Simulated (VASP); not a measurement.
**Native point defects of ZrB2**

Wanted: a map of the native defects of ZrB2, all in one supercell and at one level. The start is a cell from a database of measured crystal structures.

Calculated with VASP 6.6.1; PBE; plane waves and PAW (Zr_sv, B), in the first sound run; inputs show where later runs differ.

This is a report of a sequence of runs, with most program output left out.

### 1. The host crystal

Symmetry: P6/mmm, No. 191, hexagonal system. The conventional cell has a = 3.170 Å, b = 3.170 Å, c = 3.533 Å, α = 90.00°, β = 90.00°, γ = 120.00°. Zr has 12 B at 2.54 Å nearest. Nearest to B lie 3 B at 1.83 Å and 6 Zr at 2.54 Å. Farther neighbours are not listed.

Coordinates:

```cif
data_structure
_symmetry_space_group_name_H-M 'P6/mmm'
_symmetry_Int_Tables_number 191
_cell_length_a 3.1700
_cell_length_b 3.1700
_cell_length_c 3.5330
_cell_angle_alpha 90.000
_cell_angle_beta 90.000
_cell_angle_gamma 120.000
_cell_volume 30.75
loop_
_atom_site_label
_atom_site_type_symbol
_atom_site_symmetry_multiplicity
_atom_site_Wyckoff_symbol
_atom_site_fract_x
_atom_site_fract_y
_atom_site_fract_z
_atom_site_occupancy
Zr1 Zr 1 a 0.00000 0.00000 0.00000 1
B1 B 2 d 0.66667 0.33333 0.50000 1
```

### 2. The host at zero pressure

First cell and atoms are relaxed at a raised cutoff, so that later runs start from this functional's own cell.

The input, INCAR:

```
SYSTEM = ZrB2
PREC = Accurate
ENCUT = 420
EDIFF = 1E-06
NELM = 120
ISMEAR = 0
SIGMA = 0.05
LREAL = .FALSE.
ALGO = Normal
GGA = PE
NBANDS = 15
LASPH = .TRUE.
LORBIT = 11
LWAVE = .FALSE.
LCHARG = .FALSE.
KPAR = 8
IBRION = 2
NSW = 40
ISIF = 3
EDIFFG = -0.02
POTIM = 0.4
```

The input, POSCAR:

```
ZrB2
1.0
    3.1700000000      0.0000000000      0.0000000000
   -1.5850000000      2.7453005300      0.0000000000
    0.0000000000      0.0000000000      3.5330000000
Zr B
1 2
Direct
    0.0000000000      0.0000000000      0.0000000000
    0.6666666667      0.3333333333      0.5000000000
    0.3333333333      0.6666666667      0.5000000000
```

The input, KPOINTS:

```
Automatic mesh
0
Gamma
7 7 5
0 0 0
```

The projector-augmented-wave data sets are Zr_sv and B (PBE family, release 64).

On the command line:

```console
> mpirun -np 8 vasp_std
```

The job ended after 3.8 s (8 MPI ranks of Intel Xeon 6975P-C (Granite Rapids), shared host; peak memory 1.1 GiB; 25 s of CPU time).

The k-mesh is coarse for a metal. The run keeps the 24 symmetry operations of its start, so it cannot find a distortion of lower symmetry.

Relaxation path:

```
step  energy less that of the first step (eV)  largest force (eV/Å)  pressure (GPa)  volume (Å³)
   1                                   0.0000                0.0000            1.10        30.75
   2                                  -0.0002                0.0000           -0.85        31.00
   3                                  -0.0005                0.0000            0.01        30.89
```

```
conventional cell, symmetrised  before  after  change
                         a (Å)   3.170  3.175  +0.1 %
                         b (Å)   3.170  3.175  +0.1 %
                         c (Å)   3.533  3.538  +0.2 %
              volume (Å³/atom)   10.25  10.30  +0.5 %
```

Final coordinates:

```cif
data_structure
_symmetry_space_group_name_H-M 'P 1'
_symmetry_Int_Tables_number 1
_cell_length_a 3.1747
_cell_length_b 3.1747
_cell_length_c 3.5384
_cell_angle_alpha 90.000
_cell_angle_beta 90.000
_cell_angle_gamma 120.000
_cell_volume 30.89
loop_
_atom_site_label
_atom_site_type_symbol
_atom_site_fract_x
_atom_site_fract_y
_atom_site_fract_z
_atom_site_occupancy
Zr1 Zr 0.00000 0.00000 0.00000 1
B2 B 0.66667 0.33333 0.50000 1
B3 B 0.33333 0.66667 0.50000 1
```

This step gave:

- electronic cycles: 27
- electrons: 18
- free energy (TOTEN): -24.94 eV
- energy at zero smearing: -24.94 eV
- Fermi energy: 10.15 eV
- metallic: yes

The run ended after 3 ionic steps, 0.000 eV below its first step, once forces and stress met EDIFFG = -0.02.

### 3. The perfect supercell

System of this step: ZrB2. The cell holds 54 atoms: 18 Zr and 36 B. Its edges and angles: a = 9.524 Å, b = 9.524 Å, c = 7.077 Å, α = 90.0°, β = 90.0°, γ = 120.0°. It derives from ZrB2.

The same cell, mesh and cutoff without the defect give the energy to subtract and, in a gapped host, the band edges to count from, so that most errors cancel.

The input, INCAR:

```
SYSTEM = ZrB2
PREC = Normal
ENCUT = 320
EDIFF = 1E-05
NELM = 120
ISMEAR = 1
SIGMA = 0.2
LREAL = Auto
ALGO = Fast
GGA = PE
NBANDS = 200
LASPH = .TRUE.
LORBIT = 11
LWAVE = .FALSE.
LCHARG = .FALSE.
KPAR = 4
NCORE = 2
```

The input, POSCAR:

```
ZrB2
1.0
    9.5242072161      0.0000000000      0.0000000000
   -4.7621036082      8.2482054000      0.0000000000
    0.0000000000      0.0000000000      7.0767205454
Zr B
18 36
Direct
    0.0000000000      0.0000000000      0.0000000000
    0.0000000000      0.0000000000      0.5000000000
    0.0000000000      0.3333333333      0.0000000000
    0.0000000000      0.3333333333      0.5000000000
    0.0000000000      0.6666666667      0.0000000000
    0.0000000000      0.6666666667      0.5000000000
    0.3333333333      0.0000000000      0.0000000000
    0.3333333333      0.0000000000      0.5000000000
    0.3333333333      0.3333333333      0.0000000000
    0.3333333333      0.3333333333      0.5000000000
    0.3333333333      0.6666666667      0.0000000000
    0.3333333333      0.6666666667      0.5000000000
    0.6666666667      0.0000000000      0.0000000000
    0.6666666667      0.0000000000      0.5000000000
    0.6666666667      0.3333333333      0.0000000000
    0.6666666667      0.3333333333      0.5000000000
    0.6666666667      0.6666666667      0.0000000000
    0.6666666667      0.6666666667      0.5000000000
    0.2222222222      0.1111111111      0.2500000000
    0.2222222222      0.1111111111      0.7500000000
    0.2222222222      0.4444444444      0.2500000000
    0.2222222222      0.4444444444      0.7500000000
    0.2222222222      0.7777777778      0.2500000000
    0.2222222222      0.7777777778      0.7500000000
    0.5555555556      0.1111111111      0.2500000000
    0.5555555556      0.1111111111      0.7500000000
    0.5555555556      0.4444444444      0.2500000000
    0.5555555556      0.4444444444      0.7500000000
    0.5555555556      0.7777777778      0.2500000000
    0.5555555556      0.7777777778      0.7500000000
    0.8888888889      0.1111111111      0.2500000000
    0.8888888889      0.1111111111      0.7500000000
    0.8888888889      0.4444444444      0.2500000000
    0.8888888889      0.4444444444      0.7500000000
    0.8888888889      0.7777777778      0.2500000000
    0.8888888889      0.7777777778      0.7500000000
    0.1111111111      0.2222222222      0.2500000000
    0.1111111111      0.2222222222      0.7500000000
    0.1111111111      0.5555555556      0.2500000000
    0.1111111111      0.5555555556      0.7500000000
    0.1111111111      0.8888888889      0.2500000000
    0.1111111111      0.8888888889      0.7500000000
    0.4444444444      0.2222222222      0.2500000000
    0.4444444444      0.2222222222      0.7500000000
    0.4444444444      0.5555555556      0.2500000000
    0.4444444444      0.5555555556      0.7500000000
    0.4444444444      0.8888888889      0.2500000000
    0.4444444444      0.8888888889      0.7500000000
    0.7777777778      0.2222222222      0.2500000000
    0.7777777778      0.2222222222      0.7500000000
    0.7777777778      0.5555555556      0.2500000000
    0.7777777778      0.5555555556      0.7500000000
    0.7777777778      0.8888888889      0.2500000000
    0.7777777778      0.8888888889      0.7500000000
```

The input, KPOINTS:

```
Automatic mesh
0
Gamma
3 3 3
0 0 0
```

On the command line:

```console
> mpirun -np 8 vasp_std
```

The job ended after 51 s (8 MPI ranks; peak memory 2 GiB; 6.4 min of CPU time).

This step gave:

```
electronic cycles       : 31
electrons               : 324
free energy (TOTEN)     : -449.2813 eV
energy at zero smearing : -449.2738 eV
Fermi energy            : 10.52 eV
```

At this cutoff and mesh the cell shows a pressure of -1.4 GPa, where the relaxation had removed it: an error of the smaller basis, which host and defect cells share.

The host is treated as a metal, as its relaxation found a gap under 0.3 eV or none, and only the neutral defect is run.

### 4. Reference B

This step: PBE; plane waves and PAW (B) (VASP 6.6.1).

System of this step: B. The structure is trigonal, space group R-3m (No. 166). The conventional cell has a = 4.898 Å, b = 4.898 Å, c = 12.524 Å, α = 90.00°, β = 90.00°, γ = 120.00°. Nearest to B lie 6 B at 1.67 to 1.80 Å. Nearest to B lie 5 B at 1.77 to 1.80 Å.

The reference for B is its crystal, relaxed at the cutoff of the large cell.

The input, INCAR:

```
SYSTEM = B
PREC = Normal
ENCUT = 320
EDIFF = 1E-05
NELM = 120
ISMEAR = 0
SIGMA = 0.1
LREAL = Auto
ALGO = Fast
GGA = PE
NBANDS = 30
LORBIT = 11
LWAVE = .FALSE.
LCHARG = .FALSE.
KPAR = 8
LASPH = .TRUE.
IBRION = 2
NSW = 25
ISIF = 3
EDIFFG = -0.02
POTIM = 0.4
```

The input, POSCAR:

```
B
1.0
    2.4491963929      1.4140441968      4.1747204365
   -2.4491963929      1.4140441968      4.1747204365
    0.0000000000     -2.8280883935      4.1747204365
B
12
Direct
    0.0099700400      0.6542851200      0.0099700400
    0.0099700400      0.0099700400      0.6542851200
    0.6542851200      0.0099700400      0.0099700400
    0.3457148800      0.9900299600      0.9900299600
    0.9900299600      0.3457148800      0.9900299600
    0.9900299600      0.9900299600      0.3457148800
    0.2205655700      0.6316348300      0.2205655700
    0.2205655700      0.2205655700      0.6316348300
    0.6316348300      0.2205655700      0.2205655700
    0.3683651700      0.7794344300      0.7794344300
    0.7794344300      0.3683651700      0.7794344300
    0.7794344300      0.7794344300      0.3683651700
```

The input, KPOINTS:

```
Automatic mesh
0
Gamma
7 7 7
0 0 0
```

Potentials, in the order of the species: B (PBE family, release 64).

On the command line:

```console
> mpirun -np 8 vasp_std
```

Run time: 7.4 s. Hardware: 8 MPI ranks; peak memory 1.3 GiB; 54 s of CPU time.

The gap is read on the k-mesh alone, so it is an upper bound where the band edges lie off the mesh. The run keeps the 12 symmetry operations of its start, so it cannot find a distortion of lower symmetry.

The steps of the relaxation:

```
step  energy less that of the first step (eV)  largest force (eV/Å)  pressure (GPa)  volume (Å³)
   1                                   0.0000                0.1357           -0.98        86.75
   2                                  -0.0045                0.0295           -0.18        86.31
   3                                  -0.0047                0.0292            0.04        86.19
   4                                  -0.0049                0.0121            0.06        86.18
```

```
conventional cell, symmetrised  before   after  change
                         a (Å)   4.898   4.885  -0.3 %
                         b (Å)   4.898   4.885  -0.3 %
                         c (Å)  12.524  12.511  -0.1 %
              volume (Å³/atom)    7.23    7.18  -0.7 %
```

The relaxed structure:

```
B
1.0
     2.44233    1.41008    4.17045
    -2.44233    1.41008    4.17045
     0.00000   -2.82016    4.17045
B
12
Direct
  0.01039 0.65388 0.01039
  0.01039 0.01039 0.65388
  0.65388 0.01039 0.01039
  0.34612 0.98961 0.98961
  0.98961 0.34612 0.98961
  0.98961 0.98961 0.34612
  0.22140 0.63012 0.22140
  0.22140 0.22140 0.63012
  0.63012 0.22140 0.22140
  0.36988 0.77860 0.77860
  0.77860 0.36988 0.77860
  0.77860 0.77860 0.36988
```

This step gave:

```yaml
electronic_cycles: 24
electrons: 36
free_energy_toten: -80.3719 eV
fermi_energy: 6.499 eV
metallic: no
gap_on_the_k_mesh: 1.438 eV
least_direct_gap_on_the_k_mesh: 1.792 eV
```

The run ended after 4 ionic steps, 0.005 eV below its first step, once forces and stress met EDIFFG = -0.02.

Energy at zero smearing: -80.37193 eV.

### 5. Reference Zr

This step: PBE; plane waves and PAW (Zr_sv) (VASP 6.6.1).

System of this step: Zr. The structure is hexagonal, space group P6_3/mmc (No. 194). The conventional cell has a = 3.230 Å, b = 3.230 Å, c = 5.145 Å, α = 90.00°, β = 90.00°, γ = 120.00°. Nearest to Zr lie 12 Zr at 3.18 to 3.23 Å.

The reference for Zr is its crystal, relaxed at the cutoff of the large cell.

The input, INCAR:

```
SYSTEM = Zr
PREC = Normal
ENCUT = 320
EDIFF = 1E-05
NELM = 120
ISMEAR = 1
SIGMA = 0.1
LREAL = Auto
ALGO = Fast
GGA = PE
NBANDS = 18
LASPH = .TRUE.
LORBIT = 11
LWAVE = .FALSE.
LCHARG = .FALSE.
KPAR = 8
IBRION = 2
NSW = 25
ISIF = 3
EDIFFG = -0.02
POTIM = 0.4
```

The input, POSCAR:

```
Zr
1.0
    3.2300000000      0.0000000000      0.0000000000
   -1.6150000000      2.7972620542      0.0000000000
    0.0000000000      0.0000000000      5.1453900000
Zr
2
Direct
    0.0000000000      0.0000000000      0.0000000000
    0.3333333333      0.6666666667      0.5000000000
```

The input, KPOINTS:

```
Automatic mesh
0
Gamma
9 9 5
0 0 0
```

PAW data sets: Zr_sv (PBE family, release 64).

On the command line:

```console
> mpirun -np 8 vasp_std
```

Run time: 6.8 s. Hardware: 8 MPI ranks; peak memory 0.93 GiB.

Relaxation path:

```
step  energy less that of the first step (eV)  largest force (eV/Å)  pressure (GPa)  volume (Å³)
   1                                   0.0000                0.0000           -0.18        46.49
   2                                  -0.0009                0.0000            0.01        46.35
   3                                  -0.0010                0.0000            0.19        46.29
   4                                  -0.0010                0.0000            0.20        46.28
   5                                  -0.0010                0.0000            0.17        46.25
   6                                  -0.0009                0.0000            0.41        46.20
   7                                  -0.0010                0.0000            0.23        46.25
   8                                  -0.0011                0.0000           -0.01        46.40
   9                                  -0.0011                0.0000            0.07        46.35
```

```
conventional cell, symmetrised  before  after  change
                         a (Å)   3.230  3.215  -0.5 %
                         b (Å)   3.230  3.215  -0.5 %
                         c (Å)   5.145  5.179  +0.7 %
              volume (Å³/atom)   23.24  23.18  -0.3 %
```

Final coordinates:

```xyz
2
Lattice="3.2148 0.0000 0.0000 -1.6074 2.7841 0.0000 0.0000 0.0000 5.1790" Properties=species:S:1:pos:R:3 pbc="T T T"
Zr    0.0000    0.0000    0.0000
Zr    0.0000    1.8561    2.5895
```

This step gave:

```
electronic cycles       : 57
electrons               : 24
free energy (TOTEN)     : -17.03 eV
energy at zero smearing : -17.03 eV
Fermi energy            : 9.069 eV
metallic                : yes
```

The run ended after 9 ionic steps, 0.001 eV below its first step, once forces and stress met EDIFFG = -0.02.

Energy at zero smearing: -17.03413 eV.

(Continued in part 2 of 3.)

[Lines on the potential files, build, host, timing and source positions are cut from VASP's logs without a mark.]

[Logs are printed without paths, hosts, clocks, repeated set-up lines and the standing remarks that a program may print on its own settings, such as how far it seeks lower states.]

[Hosts, paths, dates, database ids (printed as entryN), source tags and the programs' standing remarks are cut or masked in the printed files.]

[Runs that stopped without an error message from VASP are left out.]

[In band tables of VASP the shares of atoms and orbitals are scaled to a sum of 1 inside the atoms' spheres.]
